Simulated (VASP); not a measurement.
# Te2Au (P-3m1) in VASP: a series of runs

Runs on Te2Au. Level: r2SCAN. Tasks: single point.

All numbers are computed with VASP 6.6.1; they aren't measurements. Logs are shortened: lines on timing, memory, paths and dates and some standing lists are left out, and cuts for length are marked.

## 1. The cell of the first run

Symmetry: P-3m1, No. 164, trigonal system. Conventional cell: a = 4.112 Å, b = 4.112 Å, c = 5.048 Å, α = 90.00°, β = 90.00°, γ = 120.00°. Te (site symmetry 3m) has 3 Au at 2.79 Å and 6 Te at 3.17 to 3.79 Å within 3.8 Å. Within 3.7 Å of Au (site symmetry -3m) lie 6 Te at 2.79 Å.

## 2. Single point, r2SCAN (24.64 Å³/atom)

Contents of POSCAR:

```
Te2Au
1.0
    4.1122489427      0.0000000000      0.0000000000
   -2.0561244714      3.5613120511      0.0000000000
    0.0000000000      0.0000000000      5.0481777905
Te Au
2 1
Direct
    0.6666666667      0.3333333333      0.2921214593
    0.3333333333      0.6666666667      0.7078785407
    0.0000000000      0.0000000000      0.0000000000
```

Contents of INCAR.step1:

```
  ALGO = Normal
  EDIFF = 1E-4
  ENCUT = 520
  GGA = PE
  ISMEAR = 0
  LASPH = True
  LCHARG = False
  LREAL = False
  LWAVE = True
  NBANDS = 18
  NELM = 60
  PREC = Accurate
  SIGMA = 0.1
```

Contents of INCAR.step2:

```
  ALGO = Normal
  EDIFF = 1E-6
  ENCUT = 520
  ISIF = 2
  ISMEAR = 0
  ISTART = 1
  LASPH = True
  LCHARG = True
  LELF = True
  LMIXTAU = True
  LREAL = False
  LVHAR = True
  LWAVE = False
  METAGGA = R2SCAN
  NBANDS = 18
  NELM = 60
  PREC = Accurate
  SIGMA = 0.1
```

Contents of KPOINTS:

```
k-points
0
Gamma
  12 12 8
```

Potentials or basis: VASP PAW PBE potentials, release 64 (Te, Au).

The run is started by

```bash
$ cat potpaw_PBE.64/Te/POTCAR potpaw_PBE.64/Au/POTCAR > POTCAR
$ cp INCAR.step1 INCAR
$ mpirun -np 1 vasp_std > vasp.out
$ cp INCAR.step2 INCAR
$ mpirun -np 1 vasp_std > vasp.out
```

OUTCAR:

```text
EDIFF = 1E-6
   ENCUT = 520
   ISIF = 2
   ISMEAR = 0
   ISTART = 1
   LASPH = True
   LREAL = False
   METAGGA = R2SCAN
   NELM = 60
   PREC = Accurate

 ion  position               nearest neighbor table
   1  0.667  0.333  0.292-   3 2.79   3 2.79   3 2.79   2 3.17   2 3.17   2 3.17
   2  0.333  0.667  0.708-   3 2.79   3 2.79   3 2.79   1 3.17   1 3.17   1 3.17
   3  0.000  0.000  0.000-   1 2.79   2 2.79   1 2.79   2 2.79   1 2.79   2 2.79

  LATTYP: Found a hexagonal cell.
 ALAT       =     4.1122489427
 C/A-ratio  =     1.2275953768

  Lattice vectors:

 A1 = (   4.1122489427,   0.0000000000,   0.0000000000)
 A2 = (  -2.0561244714,   3.5613120511,   0.0000000000)
 A3 = (   0.0000000000,   0.0000000000,   5.0481777905)

Analysis of symmetry for initial positions (statically):
=====================================================================
 Subroutine PRICEL returns:
 Original cell was already a primitive cell.

 Routine SETGRP: Setting up the symmetry group for a
 hexagonal supercell.

 Subroutine GETGRP returns: Found 12 space group operations
 (whereof 12 operations were pure point group operations)
 out of a pool of 24 trial point group operations.

The static configuration has the point symmetry D_3d.

Analysis of symmetry for dynamics (positions and initial velocities):
=====================================================================
 Subroutine PRICEL returns:
 Original cell was already a primitive cell.

 Routine SETGRP: Setting up the symmetry group for a
 hexagonal supercell.

 Subroutine GETGRP returns: Found 12 space group operations
 (whereof 12 operations were pure point group operations)
 out of a pool of 24 trial point group operations.

The dynamic configuration has the point symmetry D_3d.

 Subroutine INISYM returns: Found 12 space group operations
 (whereof 12 operations are pure point group operations),
 and found     1 'primitive' translations

----------------------------------------------------------------------------------------

                                     Primitive cell

  volume of cell :      73.9306

  direct lattice vectors                    reciprocal lattice vectors
     4.112248943  0.000000000  0.000000000     0.243175939  0.140397694  0.000000000
    -2.056124471  3.561312051  0.000000000     0.000000000  0.280795388  0.000000000
     0.000000000  0.000000000  5.048177790     0.000000000  0.000000000  0.198091280

  length of vectors
     4.112248943  4.112248943  5.048177790     0.280795388  0.280795388  0.198091280

  position of ions in fractional coordinates (direct lattice)
     0.666666667  0.333333333  0.292121459
     0.333333333  0.666666667  0.707878541
     0.000000000  0.000000000  0.000000000

  ion indices of the primitive-cell ions
   primitive index   ion index
                 1           1
                 2           2
                 3           3

----------------------------------------------------------------------------------------

 KPOINTS: k-points

Automatic generation of k-mesh.
 Grid dimensions read from file:
 generate k-points for:   12   12    8

 Generating k-lattice:

  Cartesian coordinates                     Fractional coordinates (reciprocal lattice)
     0.020264662  0.011699808  0.000000000     0.083333333  0.000000000  0.000000000
     0.000000000  0.023399616  0.000000000     0.000000000  0.083333333  0.000000000
     0.000000000  0.000000000  0.024761410     0.000000000  0.000000000  0.125000000

  Length of vectors
     0.023399616  0.023399616  0.024761410

  Shift w.r.t. Gamma in fractional coordinates (k-lattice)
     0.000000000  0.000000000  0.000000000

 Subroutine IBZKPT returns following result:
 ===========================================

 Found    131 irreducible k-points:

 Following reciprocal coordinates:
            Coordinates               Weight
  0.000000  0.000000  0.000000      1.000000
  0.083333  0.000000  0.000000      6.000000
  0.166667  0.000000  0.000000      6.000000
  0.250000  0.000000  0.000000      6.000000
  0.333333 -0.000000  0.000000      6.000000
  0.416667  0.000000  0.000000      6.000000
[... 16 lines left out ...]
  0.166667  0.000000  0.125000      6.000000
  0.000000  0.166667  0.125000      6.000000
 [... further k-points ...]
   k-points           NKPTS =    131   k-points in BZ     NKDIM =    131   number of bands    NBANDS=     18
   number of dos      NEDOS =    301   number of ions     NIONS =      3
   total plane-waves  NPLWV =  40960
   dimension x,y,z NGX =    32 NGY =   32 NGZ =   40
   dimension x,y,z NGXF=    64 NGYF=   64 NGZF=   80
   ions per type =               2   1
   NGX,Y,Z   is equivalent  to a cutoff of  12.94, 12.94, 13.17 a.u.
   NGXF,Y,Z  is equivalent  to a cutoff of  25.87, 25.87, 26.35 a.u.
 SYSTEM =  unknown system
   PREC   = accura    normal or accurate (medium, high low for compatibility)
   ISTART =      1    job   : 0-new  1-cont  2-samecut
   ICHARG =      0    charge: 1-file 2-atom 10-const
   ISPIN  =      1    spin polarized calculation?
   LNONCOLLINEAR =      F non collinear calculations
   LSORBIT =      F    spin-orbit coupling
   LASPH  =      T    aspherical Exc in radial PAW
   ENCUT  =  520.0 eV  38.22 Ry    6.18 a.u.   7.65  7.65  9.39*2*pi/ulx,y,z
   NELM   =     60;   NELMIN=  2; NELMDL=  0     # of ELM steps
   EDIFF  = 0.1E-05   stopping-criterion for ELM
   LREAL  =      F    real-space projection
[... 7 lines left out ...]
   TEBEG  =    0.0;   TEEND  =   0.0 temperature during run
   PSTRESS=    0.0 pullay stress
   NELECT =      23.0000    total number of electrons
   NUPDOWN=      -1.0000    fix difference up-down
   EMIN   =  10.00;   EMAX   =-10.00  energy-range for DOS
   EFERMI =   0.00;   METHOD = LEGACY
   ISMEAR =     0;   SIGMA  =   0.10  broadening in eV -4-tet -1-fermi 0-gaus
   EFERMI_NEDOS =   21; number of points for ismear=-14 and -15
   IALGO  =     38    algorithm
   IMIX   =      4    mixing-type and parameters
     AMIX     =   0.40;   BMIX     =  1.00
     AMIX_MAG =   1.60;   BMIX_MAG =  1.00
  volume/ion in A,a.u.               =      24.64       166.30
  Fermi-wavevector in a.u.,A,eV,Ry     =   1.109284  2.096243 16.742119  1.230511
  Thomas-Fermi vector in A             =   2.245822
   LORBIT       =      0    0 simple, 1 ext, 2 COOP (PROOUT), +10 PAW based schemes
   METAGGA = R2SCAN    functional components
   LHFCALC =     F    Hartree Fock is set to
   AEXX    =    0.0000 exact exchange contribution
   IVDW    =     0    specifies the selected vdW correction
   LEPSILON=     F    determine dielectric tensor
   LRPA    =     F    only Hartree local field effects (RPA)
 non-spin polarized calculation
 Gauss-broadening in eV      SIGMA  =   0.10
  energy-cutoff  :      520.00
  volume of cell :       73.93
 maximum number of plane-waves:      2012
 NGX is ok and might be reduce to    32
   NGX = 15   NGY = 15   NGZ = 19

 number of electron      22.9999999 magnetization

 Free energy of the ion-electron system (eV)
  ---------------------------------------------------
  ext. energy  EPLUGINS =         0.00000000
  ---------------------------------------------------
  free energy    TOTEN  =      -101.53813754 eV

  energy without entropy =     -101.53259155  energy(sigma->0) =     -101.53536455

 E-fermi :   8.3753     XC(G=0): -11.1666

 val. band max:        8.3731927821   @ k =   0.1667   0.1667   0.5000
 cond. band min:       8.4233138960   @ k =   0.0000   0.0000   0.2500
 fundamental gap:      0.0501211139
 Fermi energy:         8.3753145599

 k-point     1 :       0.0000    0.0000    0.0000
  band No.  band energies     occupation
      1      -6.1179      2.00000
      2      -2.0831      2.00000
      3       1.3094      2.00000
      4       2.0659      2.00000
      5       2.0659      2.00000
      6       3.3491      2.00000
[... 10 lines left out ...]
     17      14.6339      0.00000
     18      17.8182      0.00000

 k-point     2 :       0.0833    0.0000    0.0000
  band No.  band energies     occupation
      1      -6.0444      2.00000
      2      -2.1478      2.00000
      3       1.3931      2.00000
      4       2.0978      2.00000
      5       2.1658      2.00000
      6       3.3242      2.00000
[... 10 lines left out ...]
     17      14.7133      0.00000
     18      16.8054      0.00000

 k-point     3 :       0.1667    0.0000    0.0000
  band No.  band energies     occupation
      1      -5.8278      2.00000
      2      -2.3256      2.00000
      3       1.6314      2.00000
      4       2.1872      2.00000
      5       2.4325      2.00000
      6       3.2353      2.00000
[... 10 lines left out ...]
     17      14.8553      0.00000
     18      15.9073      0.00000

 k-point     4 :       0.2500    0.0000    0.0000
  band No.  band energies     occupation
      1      -5.4816      2.00000
      2      -2.5863      2.00000
      3       1.9906      2.00000
      4       2.3121      2.00000
      5       2.6551      2.00000
      6       3.0609      2.00000
[... 10 lines left out ...]
     17      15.2433      0.00000
     18      15.3656      0.00000

 k-point     5 :       0.3333   -0.0000    0.0000
  band No.  band energies     occupation
      1      -5.0338      2.00000
      2      -2.9128      2.00000
      3       2.1407      2.00000
      4       2.4141      2.00000
      5       2.4316      2.00000
      6       3.2399      2.00000
[... 10 lines left out ...]
     17      14.7339      0.00000
     18      16.1502      0.00000

 k-point     6 :       0.4167    0.0000    0.0000
  band No.  band energies     occupation
      1      -4.5440      2.00000
      2      -3.2913      2.00000
      3       1.5949      2.00000
      4       2.5046      2.00000
      5       2.7180      2.00000
      6       3.4798      2.00000
[... 10 lines left out ...]
     17      14.2840      0.00000
     18      17.5124      0.00000

 k-point     7 :       0.5000    0.0000    0.0000
  band No.  band energies     occupation
      1      -4.2347      2.00000
      2      -3.5551      2.00000
      3       1.3864      2.00000
      4       2.5262      2.00000
      5       2.8099      2.00000
      6       3.5745      2.00000
[... 10 lines left out ...]
     17      14.1237      0.00000
     18      18.7332      0.00000

 k-point     8 :       0.0833    0.0833    0.0000
  band No.  band energies     occupation
      1      -5.8993      2.00000
      2      -2.2682      2.00000
      3       1.5511      2.00000
      4       2.1647      2.00000
      5       2.3457      2.00000
      6       3.2859      2.00000
[... 10 lines left out ...]
     17      14.9298      0.00000
     18      15.9247      0.00000
[... 229 lines left out ...]
     17      15.5641      0.00000
     18      18.2204      0.00000

 k-point    20 :       0.0000    0.0000    0.1250
  band No.  band energies     occupation
      1      -6.0332      2.00000
      2      -2.4261      2.00000
      3       1.6701      2.00000
      4       2.0830      2.00000
      5       2.0830      2.00000
      6       3.3434      2.00000
[... 10 lines left out ...]
     17      14.4613      0.00000
     18      17.1355      0.00000

 k-point    21 :       0.0833    0.0000    0.1250
  band No.  band energies     occupation
      1      -5.9613      2.00000
      2      -2.4547      2.00000
      3       1.6228      2.00000
      4       2.0856      2.00000
      5       2.2841      2.00000
      6       3.3027      2.00000
[... 10 lines left out ...]
     17      14.9950      0.00000
     18      16.1557      0.00000

 k-point    22 :       0.0000    0.0833    0.1250
  band No.  band energies     occupation
      1      -5.9605      2.00000
      2      -2.4624      2.00000
      3       1.6463      2.00000
      4       2.1414      2.00000
      5       2.2222      2.00000
      6       3.3194      2.00000
[... 10 lines left out ...]
     17      14.6879      0.00000
     18      16.0547      0.00000

 k-point    23 :       0.1667    0.0000    0.1250
  band No.  band energies     occupation
      1      -5.7519      2.00000
      2      -2.5314      2.00000
      3       1.6044      2.00000
      4       2.1411      2.00000
      5       2.6528      2.00000
      6       3.1394      2.00000
[... 10 lines left out ...]
     17      15.6507      0.00000
     18      15.8722      0.00000

 k-point    24 :       0.0000    0.1667    0.1250
  band No.  band energies     occupation
      1      -5.7446      2.00000
      2      -2.5844      2.00000
      3       1.7463      2.00000
      4       2.2541      2.00000
      5       2.5207      2.00000
      6       3.2721      2.00000
[... 10 lines left out ...]
     17      14.7484      0.00000
     18      14.9582      0.00000

 [... further k-points ...]

------------------------ aborting loop because EDIFF is reached ----------------------------------------

  FORCE on cell =-STRESS in cart. coord.  units (eV):
  Direction    XX          YY          ZZ          XY          YZ          ZX
  --------------------------------------------------------------------------------------
  -------------------------------------------------------------------------------------
  Total        2.4150774      2.4150774      2.4101881     -0.0000000      0.0000000     -0.0000000
  in kB       52.3380536     52.3380536     52.2320951     -0.0000000      0.0000000     -0.0000000
  external PRESSURE =      52.3027341 kB  Pullay stress =       0.0000000 kB

 VOLUME and BASIS-vectors are now :
 -----------------------------------------------------------------------------
  energy-cutoff  :      520.00
  volume of cell :       73.93
      direct lattice vectors                 reciprocal lattice vectors
     4.112248943  0.000000000  0.000000000     0.243175939  0.140397694  0.000000000
    -2.056124471  3.561312051  0.000000000     0.000000000  0.280795388  0.000000000
     0.000000000  0.000000000  5.048177790     0.000000000  0.000000000  0.198091280

 POSITION                                       TOTAL-FORCE (eV/Angst)
 -----------------------------------------------------------------------------------
      2.05612      1.18710      1.47468        -0.000000      0.000000     -0.000692
     -0.00000      2.37421      3.57350         0.000000      0.000000      0.000692
      0.00000      0.00000      0.00000         0.000000      0.000000      0.000000
 -----------------------------------------------------------------------------------
    total drift:                                0.000000      0.000000     -0.000000

  FREE ENERGIE OF THE ION-ELECTRON SYSTEM (eV)
  ---------------------------------------------------
  free  energy   TOTEN  =      -101.5381375421 eV

  energy  without entropy=     -101.5325915521  energy(sigma->0) =     -101.53536455
```

Wall time 3 min (1 thread of Intel Xeon 6975P-C (Granite Rapids), shared host); peak memory 0.33 GiB.

What came out:

```
Free energy            : -101.5381 eV
Pressure               : 5.2 GPa
Band gap on the k mesh : zero (an odd number of electrons rules out a gap without spin polarisation)
```

Levels at points of the mesh, in eV from the Fermi level:
```tsv
k point	band 9	band 10	band 11	band 12	band 13	band 14
(0.00, 0.00, 0.00)	-0.50	-0.50	-0.50	-0.50	1.16	3.58
(0.50, 0.00, 0.00)	-3.87	-3.86	-2.77	-1.09	2.18	4.01
(0.00, 0.00, 0.50)	-1.94	-1.86	-1.86	1.51	1.51	4.51
(0.50, 0.00, 0.50)	-4.53	-1.82	-1.14	-0.70	0.53	4.48
```

Caveat: the cell stands under pressure; the PAW data sets were made with another functional, which shifts forces and pressure a little; spin-orbit coupling is left out, which moves the levels of the heavy elements; an odd number of electrons without spin polarisation forces a metal; a magnetic or distorted state may lie lower.

[end of part 1 of 2]

The gap in the log of VASP goes by the Fermi energy; the results here count the filled bands.